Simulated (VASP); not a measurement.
# NbAu2 (P6/mmm) in VASP: further runs

The runs below take NbAu2 through single point, with r2SCAN.

All numbers are computed with VASP 6.6.1; they aren't measurements. Logs are shortened: lines on timing, memory, paths and dates and some standing lists are left out, and cuts for length are marked.

### Step 1. The cell of the first run

It takes space group P6/mmm (No. 191, hexagonal). The conventional cell has a = 4.566 Å, b = 4.566 Å, c = 2.689 Å, α = 90.00°, β = 90.00°, γ = 120.00°. Nb (site symmetry 6/mmm) has 2 Nb at 2.69 Å and 12 Au at 2.96 Å within 3.5 Å. Within 3.5 Å of Au (site symmetry -6m2) lie 5 Au at 2.64 to 2.69 Å and 6 Nb at 2.96 Å.

### Step 2. Single point, r2SCAN

File POSCAR:

```
NbAu2
1.0
    4.5658503806      0.0000000000      0.0000000000
   -2.2829251903      3.9541424195      0.0000000000
    0.0000000000      0.0000000000      2.6892117600
Nb Au
1 2
Direct
    0.0000000000      0.0000000000      0.0000000000
    0.3333333333      0.6666666667      0.5000000000
    0.6666666667      0.3333333333      0.5000000000
```

File INCAR.step1:

```
SYSTEM = NbAu2
  PREC = Accurate
  ENCUT = 520
  ISMEAR = -1
  SIGMA = 0.1
  LREAL = .False.
  LASPH = .True.
  NELM = 100
  NBANDS = 24
  GGA = PE
  ALGO = Normal
  EDIFF = 1E-4
  LWAVE = .True.
  LCHARG = .False.
```

File INCAR.step2:

```
SYSTEM = NbAu2
  PREC = Accurate
  ENCUT = 520
  EDIFF = 1E-6
  ISMEAR = -1
  SIGMA = 0.1
  LREAL = .False.
  LASPH = .True.
  NELM = 100
  ALGO = Normal
  ISIF = 2
  LWAVE = .False.
  LCHARG = .False.
  METAGGA = R2SCAN
  LMIXTAU = .True.
  NBANDS = 24
  ISTART = 1
```

File KPOINTS:

```
Automatic mesh
0
Gamma
  8 8 12
  0 0 0
```

Potentials or basis: VASP PAW PBE potentials, release 64 (Nb_sv, Au).

Launch:

```
> cat potpaw_PBE.64/Nb_sv/POTCAR potpaw_PBE.64/Au/POTCAR > POTCAR
> cp INCAR.step1 INCAR
> mpirun -np 1 vasp_std > vasp.out
> cp INCAR.step2 INCAR
> mpirun -np 1 vasp_std > vasp.out
```

OUTCAR:

```text
SYSTEM = NbAu2
   PREC = Accurate
   ENCUT = 520
   EDIFF = 1E-6
   ISMEAR = -1
   LREAL = .False.
   LASPH = .True.
   NELM = 100
   ISIF = 2
   METAGGA = R2SCAN
   ISTART = 1

 ion  position               nearest neighbor table
   1  0.000  0.000  0.000-   2 2.96   3 2.96   2 2.96   3 2.96   3 2.96   3 2.96   2 2.96   2 2.96
                             3 2.96   3 2.96   2 2.96   2 2.96
   2  0.333  0.667  0.500-   3 2.64   3 2.64   3 2.64   1 2.96   1 2.96   1 2.96   1 2.96   1 2.96
                             1 2.96
   3  0.667  0.333  0.500-   2 2.64   2 2.64   2 2.64   1 2.96   1 2.96   1 2.96   1 2.96   1 2.96
                             1 2.96

  LATTYP: Found a hexagonal cell.
 ALAT       =     4.5658503806
 C/A-ratio  =     0.5889837677

  Lattice vectors:

 A1 = (   4.5658503806,   0.0000000000,   0.0000000000)
 A2 = (  -2.2829251903,   3.9541424195,   0.0000000000)
 A3 = (   0.0000000000,   0.0000000000,   2.6892117600)

Analysis of symmetry for initial positions (statically):
=====================================================================
 Subroutine PRICEL returns:
 Original cell was already a primitive cell.

 Routine SETGRP: Setting up the symmetry group for a
 hexagonal supercell.

 Subroutine GETGRP returns: Found 24 space group operations
 (whereof 24 operations were pure point group operations)
 out of a pool of 24 trial point group operations.

The static configuration has the point symmetry D_6h.

Analysis of symmetry for dynamics (positions and initial velocities):
=====================================================================
 Subroutine PRICEL returns:
 Original cell was already a primitive cell.

 Routine SETGRP: Setting up the symmetry group for a
 hexagonal supercell.

 Subroutine GETGRP returns: Found 24 space group operations
 (whereof 24 operations were pure point group operations)
 out of a pool of 24 trial point group operations.

The dynamic configuration has the point symmetry D_6h.

 Subroutine INISYM returns: Found 24 space group operations
 (whereof 24 operations are pure point group operations),
 and found     1 'primitive' translations

----------------------------------------------------------------------------------------

                                     Primitive cell

  volume of cell :      48.5511

  direct lattice vectors                    reciprocal lattice vectors
     4.565850381  0.000000000  0.000000000     0.219017251  0.126449669  0.000000000
    -2.282925190  3.954142420  0.000000000     0.000000000  0.252899338  0.000000000
     0.000000000  0.000000000  2.689211760     0.000000000  0.000000000  0.371856175

  length of vectors
     4.565850381  4.565850381  2.689211760     0.252899338  0.252899338  0.371856175

  position of ions in fractional coordinates (direct lattice)
     0.000000000  0.000000000  0.000000000
     0.333333333  0.666666667  0.500000000
     0.666666667  0.333333333  0.500000000

  ion indices of the primitive-cell ions
   primitive index   ion index
                 1           1
                 2           2
                 3           3

----------------------------------------------------------------------------------------

 KPOINTS: Automatic mesh

Automatic generation of k-mesh.
 Grid dimensions read from file:
 generate k-points for:    8    8   12

 Generating k-lattice:

  Cartesian coordinates                     Fractional coordinates (reciprocal lattice)
     0.027377156  0.015806209  0.000000000     0.125000000 -0.000000000  0.000000000
     0.000000000  0.031612417  0.000000000     0.000000000  0.125000000  0.000000000
     0.000000000  0.000000000  0.030988015     0.000000000  0.000000000  0.083333333

  Length of vectors
     0.031612417  0.031612417  0.030988015

  Shift w.r.t. Gamma in fractional coordinates (k-lattice)
     0.000000000  0.000000000  0.000000000

 Subroutine IBZKPT returns following result:
 ===========================================

 Found     70 irreducible k-points:

 Following reciprocal coordinates:
            Coordinates               Weight
  0.000000  0.000000  0.000000      1.000000
  0.125000  0.000000  0.000000      6.000000
  0.250000  0.000000  0.000000      6.000000
  0.375000 -0.000000  0.000000      6.000000
  0.500000  0.000000  0.000000      3.000000
  0.125000  0.125000  0.000000      6.000000
[... 16 lines left out ...]
  0.250000  0.000000  0.166667     12.000000
  0.375000 -0.000000  0.166667     12.000000
 [... further k-points ...]
   k-points           NKPTS =     70   k-points in BZ     NKDIM =     70   number of bands    NBANDS=     24
   number of dos      NEDOS =    301   number of ions     NIONS =      3
   total plane-waves  NPLWV =  25920
   dimension x,y,z NGX =    36 NGY =   36 NGZ =   20
   dimension x,y,z NGXF=    72 NGYF=   72 NGZF=   40
   ions per type =               1   2
   NGX,Y,Z   is equivalent  to a cutoff of  13.11, 13.11, 12.36 a.u.
   NGXF,Y,Z  is equivalent  to a cutoff of  26.22, 26.22, 24.73 a.u.
 SYSTEM =  NbAu2
   PREC   = accura    normal or accurate (medium, high low for compatibility)
   ISTART =      1    job   : 0-new  1-cont  2-samecut
   ICHARG =      0    charge: 1-file 2-atom 10-const
   ISPIN  =      1    spin polarized calculation?
   LNONCOLLINEAR =      F non collinear calculations
   LSORBIT =      F    spin-orbit coupling
   LASPH  =      T    aspherical Exc in radial PAW
   ENCUT  =  520.0 eV  38.22 Ry    6.18 a.u.   8.49  8.49  5.00*2*pi/ulx,y,z
   NELM   =    100;   NELMIN=  2; NELMDL=  0     # of ELM steps
   EDIFF  = 0.1E-05   stopping-criterion for ELM
   LREAL  =      F    real-space projection
   EDIFFG = 0.1E-04   stopping-criterion for IOM
   NSW    =      0    number of steps for IOM
   IBRION =     -1    ionic relax: 0-MD 1-quasi-New 2-CG
   NFREE  =      0    steps in history (QN), initial steepest desc. (CG)
   ISIF   =      2    stress and relaxation
   ISYM   =      2    0-nonsym 1-usesym 2-fastsym
   POTIM  = 0.5000    time-step for ionic-motion
   TEBEG  =    0.0;   TEEND  =   0.0 temperature during run
   PSTRESS=    0.0 pullay stress
   NELECT =      35.0000    total number of electrons
   NUPDOWN=      -1.0000    fix difference up-down
   EMIN   =  10.00;   EMAX   =-10.00  energy-range for DOS
   EFERMI =   0.00;   METHOD = LEGACY
   ISMEAR =    -1;   SIGMA  =   0.10  broadening in eV -4-tet -1-fermi 0-gaus
   EFERMI_NEDOS =   21; number of points for ismear=-14 and -15
   IALGO  =     38    algorithm
   IMIX   =      4    mixing-type and parameters
     AMIX     =   0.40;   BMIX     =  1.00
     AMIX_MAG =   1.60;   BMIX_MAG =  1.00
  volume/ion in A,a.u.               =      16.18       109.21
  Fermi-wavevector in a.u.,A,eV,Ry     =   1.467905  2.773938 29.317073  2.154744
  Thomas-Fermi vector in A             =   2.583466
   LORBIT       =      0    0 simple, 1 ext, 2 COOP (PROOUT), +10 PAW based schemes
   METAGGA = R2SCAN    functional components
   LHFCALC =     F    Hartree Fock is set to
   AEXX    =    0.0000 exact exchange contribution
   IVDW    =     0    specifies the selected vdW correction
   LEPSILON=     F    determine dielectric tensor
   LRPA    =     F    only Hartree local field effects (RPA)
 non-spin polarized calculation
  energy-cutoff  :      520.00
  volume of cell :       48.55
 maximum number of plane-waves:      1342
 NGX is ok and might be reduce to    36
   NGX = 17   NGY = 17   NGZ = 11

 number of electron      35.0000003 magnetization

 Free energy of the ion-electron system (eV)
  ---------------------------------------------------
  ext. energy  EPLUGINS =         0.00000000
  ---------------------------------------------------
  free energy    TOTEN  =      -126.40380908 eV

  energy without entropy =     -126.36789761  energy(sigma->0) =     -126.38585335

 E-fermi :  11.9435     XC(G=0): -14.1810

 val. band max:       11.9233747269   @ k =   0.1250   0.0000   0.2500
 cond. band min:      11.9706252189   @ k =   0.1250   0.1250   0.2500
 fundamental gap:      0.0472504919
 Fermi energy:        11.9434819950

 k-point     1 :       0.0000    0.0000    0.0000
  band No.  band energies     occupation
      1     -45.5901      2.00000
      2     -21.0235      2.00000
      3     -21.0235      2.00000
      4     -19.9238      2.00000
      5       1.2952      2.00000
      6       3.7832      2.00000
[... 16 lines left out ...]
     23      18.4971      0.00000
     24      19.8999      0.00000

 k-point     2 :       0.1250    0.0000    0.0000
  band No.  band energies     occupation
      1     -45.5900      2.00000
      2     -21.0259      2.00000
      3     -21.0234      2.00000
      4     -19.9240      2.00000
      5       1.4987      2.00000
      6       3.8478      2.00000
[... 16 lines left out ...]
     23      17.1292      0.00000
     24      20.4827      0.00000

 k-point     3 :       0.2500    0.0000    0.0000
  band No.  band energies     occupation
      1     -45.5897      2.00000
      2     -21.0315      2.00000
      3     -21.0231      2.00000
      4     -19.9243      2.00000
      5       2.0566      2.00000
      6       4.0353      2.00000
[... 16 lines left out ...]
     23      16.8584      0.00000
     24      21.0963      0.00000

 k-point     4 :       0.3750   -0.0000    0.0000
  band No.  band energies     occupation
      1     -45.5894      2.00000
      2     -21.0370      2.00000
      3     -21.0229      2.00000
      4     -19.9246      2.00000
      5       2.7854      2.00000
      6       3.7276      2.00000
[... 16 lines left out ...]
     23      17.9444      0.00000
     24      22.2978      0.00000

 k-point     5 :       0.5000    0.0000    0.0000
  band No.  band energies     occupation
      1     -45.5892      2.00000
      2     -21.0393      2.00000
      3     -21.0228      2.00000
      4     -19.9247      2.00000
      5       3.2869      2.00000
      6       3.4360      2.00000
[... 451 lines left out ...]
 k-point    22 :       0.1250    0.0000    0.1667
  band No.  band energies     occupation
      1     -45.5366      2.00000
      2     -20.9761      2.00000
      3     -20.9741      2.00000
      4     -20.3502      2.00000
      5       2.2488      2.00000
      6       4.4786      2.00000
[... 16 lines left out ...]
     23      18.2525      0.00000
     24      20.1507      0.00000

 k-point    23 :       0.2500    0.0000    0.1667
  band No.  band energies     occupation
      1     -45.5364      2.00000
      2     -20.9807      2.00000
      3     -20.9743      2.00000
      4     -20.3497      2.00000
      5       2.7597      2.00000
      6       4.4847      2.00000
[... 16 lines left out ...]
     23      17.4416      0.00000
     24      21.0584      0.00000

 k-point    24 :       0.3750   -0.0000    0.1667
  band No.  band energies     occupation
      1     -45.5361      2.00000
      2     -20.9852      2.00000
      3     -20.9744      2.00000
      4     -20.3493      2.00000
      5       3.4522      2.00000
      6       4.1669      2.00000
[... 16 lines left out ...]
     23      18.1344      0.00000
     24      22.7760      0.00000

 [... further k-points ...]
[... 5 lines left out ...]
  --------------------------------------------------------------------------------------
  -------------------------------------------------------------------------------------
  Total        4.3000764      4.3000764      4.3557054      0.0000000     -0.0000000      0.0000000
  in kB      141.9017542    141.9017542    143.7375022      0.0000000     -0.0000000      0.0000000
  external PRESSURE =     142.5136702 kB  Pullay stress =       0.0000000 kB

 VOLUME and BASIS-vectors are now :
 -----------------------------------------------------------------------------
  energy-cutoff  :      520.00
  volume of cell :       48.55
      direct lattice vectors                 reciprocal lattice vectors
     4.565850381  0.000000000  0.000000000     0.219017251  0.126449669  0.000000000
    -2.282925190  3.954142420  0.000000000     0.000000000  0.252899338  0.000000000
     0.000000000  0.000000000  2.689211760     0.000000000  0.000000000  0.371856175

 POSITION                                       TOTAL-FORCE (eV/Angst)
 -----------------------------------------------------------------------------------
      0.00000      0.00000      0.00000         0.000000      0.000000      0.000000
     -0.00000      2.63609      1.34461        -0.000000      0.000000     -0.000000
      2.28293      1.31805      1.34461         0.000000     -0.000000      0.000000
 -----------------------------------------------------------------------------------
    total drift:                                0.000000      0.000000     -0.000000

  FREE ENERGIE OF THE ION-ELECTRON SYSTEM (eV)
  ---------------------------------------------------
  free  energy   TOTEN  =      -126.4038090793 eV

  energy  without entropy=     -126.3678976127  energy(sigma->0) =     -126.38585335
```

Run time: 2.7 min. Hardware: 1 thread of Intel Xeon Platinum 8488C (Sapphire Rapids), shared host; peak memory 0.22 GiB.

What came out:

| Property | Result |
| --- | --- |
| Free energy | -126.4038 eV |
| Pressure | 14.3 GPa |
| Band gap on the k mesh | zero (an odd number of electrons rules out a gap without spin polarisation) |

Levels at points of the mesh, in eV from the Fermi level:
```
           k point  band 16  band 17  band 18  band 19  band 20  band 21
(0.00, 0.00, 0.00)    -2.79    -2.42    -2.42     3.04     3.07     3.07
(0.50, 0.00, 0.00)    -3.12    -2.63    -0.85     0.67     0.79     2.71
(0.00, 0.00, 0.50)     0.13     0.13     0.51     1.87     1.87     5.88
(0.50, 0.00, 0.50)    -1.11    -1.04     0.44     1.01     1.40     2.94
```

Caveat: the cell stands under pressure; the PAW data sets were made with another functional, which shifts forces and pressure a little; spin-orbit coupling is left out, which moves the levels of the heavy elements.

### Step 3. Single point, r2SCAN

This run uses another cell than the first one, of 16.53 Å³/atom.

File POSCAR:

```
NbAu2
1.0
    4.5980053128      0.0000000029      0.0000000000
   -2.2990026589      3.9819894062      0.0000000000
    0.0000000000      0.0000000000      2.7081504900
Nb Au
1 2
Direct
    0.0000000000      0.0000000000      0.0000000000
    0.3333333333      0.6666666667      0.5000000000
    0.6666666667      0.3333333333      0.5000000000
```

File INCAR.step1:

```
PREC = Accurate
ENCUT = 520
ISMEAR = -1
SIGMA = 0.1
LREAL = False
LASPH = True
NELM = 80
NBANDS = 24
GGA = PE
ALGO = Normal
EDIFF = 1E-4
LWAVE = True
LCHARG = False
```

File INCAR.step2:

```
PREC = Accurate
ENCUT = 520
EDIFF = 1E-7
ISMEAR = -1
SIGMA = 0.1
LREAL = False
LASPH = True
NELM = 80
ALGO = Normal
ISIF = 2
LWAVE = False
LCHARG = False
METAGGA = R2SCAN
LMIXTAU = True
NBANDS = 24
ISTART = 1
```

File KPOINTS:

```
Automatic mesh
0
Gamma
  8 8 12
```

Potentials or basis: VASP PAW PBE potentials, release 64 (Nb_sv, Au).

Launch:

```
> cat potpaw_PBE.64/Nb_sv/POTCAR potpaw_PBE.64/Au/POTCAR > POTCAR
> cp INCAR.step1 INCAR
> mpirun -np 1 vasp_std > vasp.out
> cp INCAR.step2 INCAR
> mpirun -np 1 vasp_std > vasp.out
```

It took 2.8 min on 1 thread of Intel Xeon Platinum 8488C (Sapphire Rapids), shared host; peak memory 0.22 GiB.

It converged, with:

```yaml
Free_energy: -126.4787 eV
Pressure: 8.9 GPa
Band_gap_on_the_k_mesh: zero (an odd number of electrons rules out a gap without spin polarisation)
```

Stress tensor (GPa, compression positive):
```
8.88 0.00 0.00
0.00 8.88 0.00
0.00 0.00 9.02
```

Levels at points of the mesh, in eV from the Fermi level:
| k point | band 16 | band 17 | band 18 | band 19 | band 20 | band 21 |
| --- | --- | --- | --- | --- | --- | --- |
| (0.00, 0.00, 0.00) | -2.72 | -2.33 | -2.33 | 2.95 | 3.00 | 3.00 |
| (0.50, 0.00, 0.00) | -3.09 | -2.56 | -0.80 | 0.66 | 0.77 | 2.65 |
| (0.00, 0.00, 0.50) | 0.12 | 0.12 | 0.44 | 1.81 | 1.81 | 5.85 |
| (0.50, 0.00, 0.50) | -1.12 | -0.98 | 0.47 | 0.95 | 1.37 | 2.86 |

Caveat: the cell stands under pressure; the PAW data sets were made with another functional, which shifts forces and pressure a little; spin-orbit coupling is left out, which moves the levels of the heavy elements.

[end of part 1 of 2]

The gap in the log of VASP goes by the Fermi energy; the results here count the filled bands.